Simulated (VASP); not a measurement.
SmCd, 2 atoms in the cell. Symmetry: Pm-3m, No. 221, cubic system. The conventional cell has a = 3.799 Å, b = 3.799 Å, c = 3.799 Å, α = 90.00°, β = 90.00°, γ = 90.00°. Sm (site symmetry m-3m) is surrounded by 8 Cd at 3.29 Å. Around Cd (site symmetry m-3m) lie 8 Sm at 3.29 Å. The cell comes from a database or a generator and needn't be the stable form of this composition.

* Program: VASP 6.6.1
* Task: single point
* Functional: PBE
* Potentials or basis: VASP PAW PBE potentials, release 64 (Sm, Cd)
* Cutoff: 520 eV
* k mesh: 11 × 11 × 11
* Occupations: fermi-dirac, width 0.05 eV
* Spin: collinear spin, typed start
* Starting moments: [5.0, 0.0] μB
* Dipole correction: no
* Further INCAR settings: ALGO = Normal; EDIFF = 1e-07; NBANDS = 25

Potentials or basis: VASP PAW PBE potentials, release 64 (Sm, Cd).

Run with:

```console
$ cat potpaw_PBE.64/Sm/POTCAR potpaw_PBE.64/Cd/POTCAR > POTCAR
$ mpirun -np 1 vasp_std > vasp.out
```

Hardware: 1 thread of AMD EPYC 9R45 (Zen 5), with other jobs on the host.

Task: How long does it take, and how much memory?

Result: It took 2.3 min on 1 thread of AMD EPYC 9R45 (Zen 5), with other jobs on the host, peak memory 0.25 GiB. Counts: scf iterations 23, k points 56.
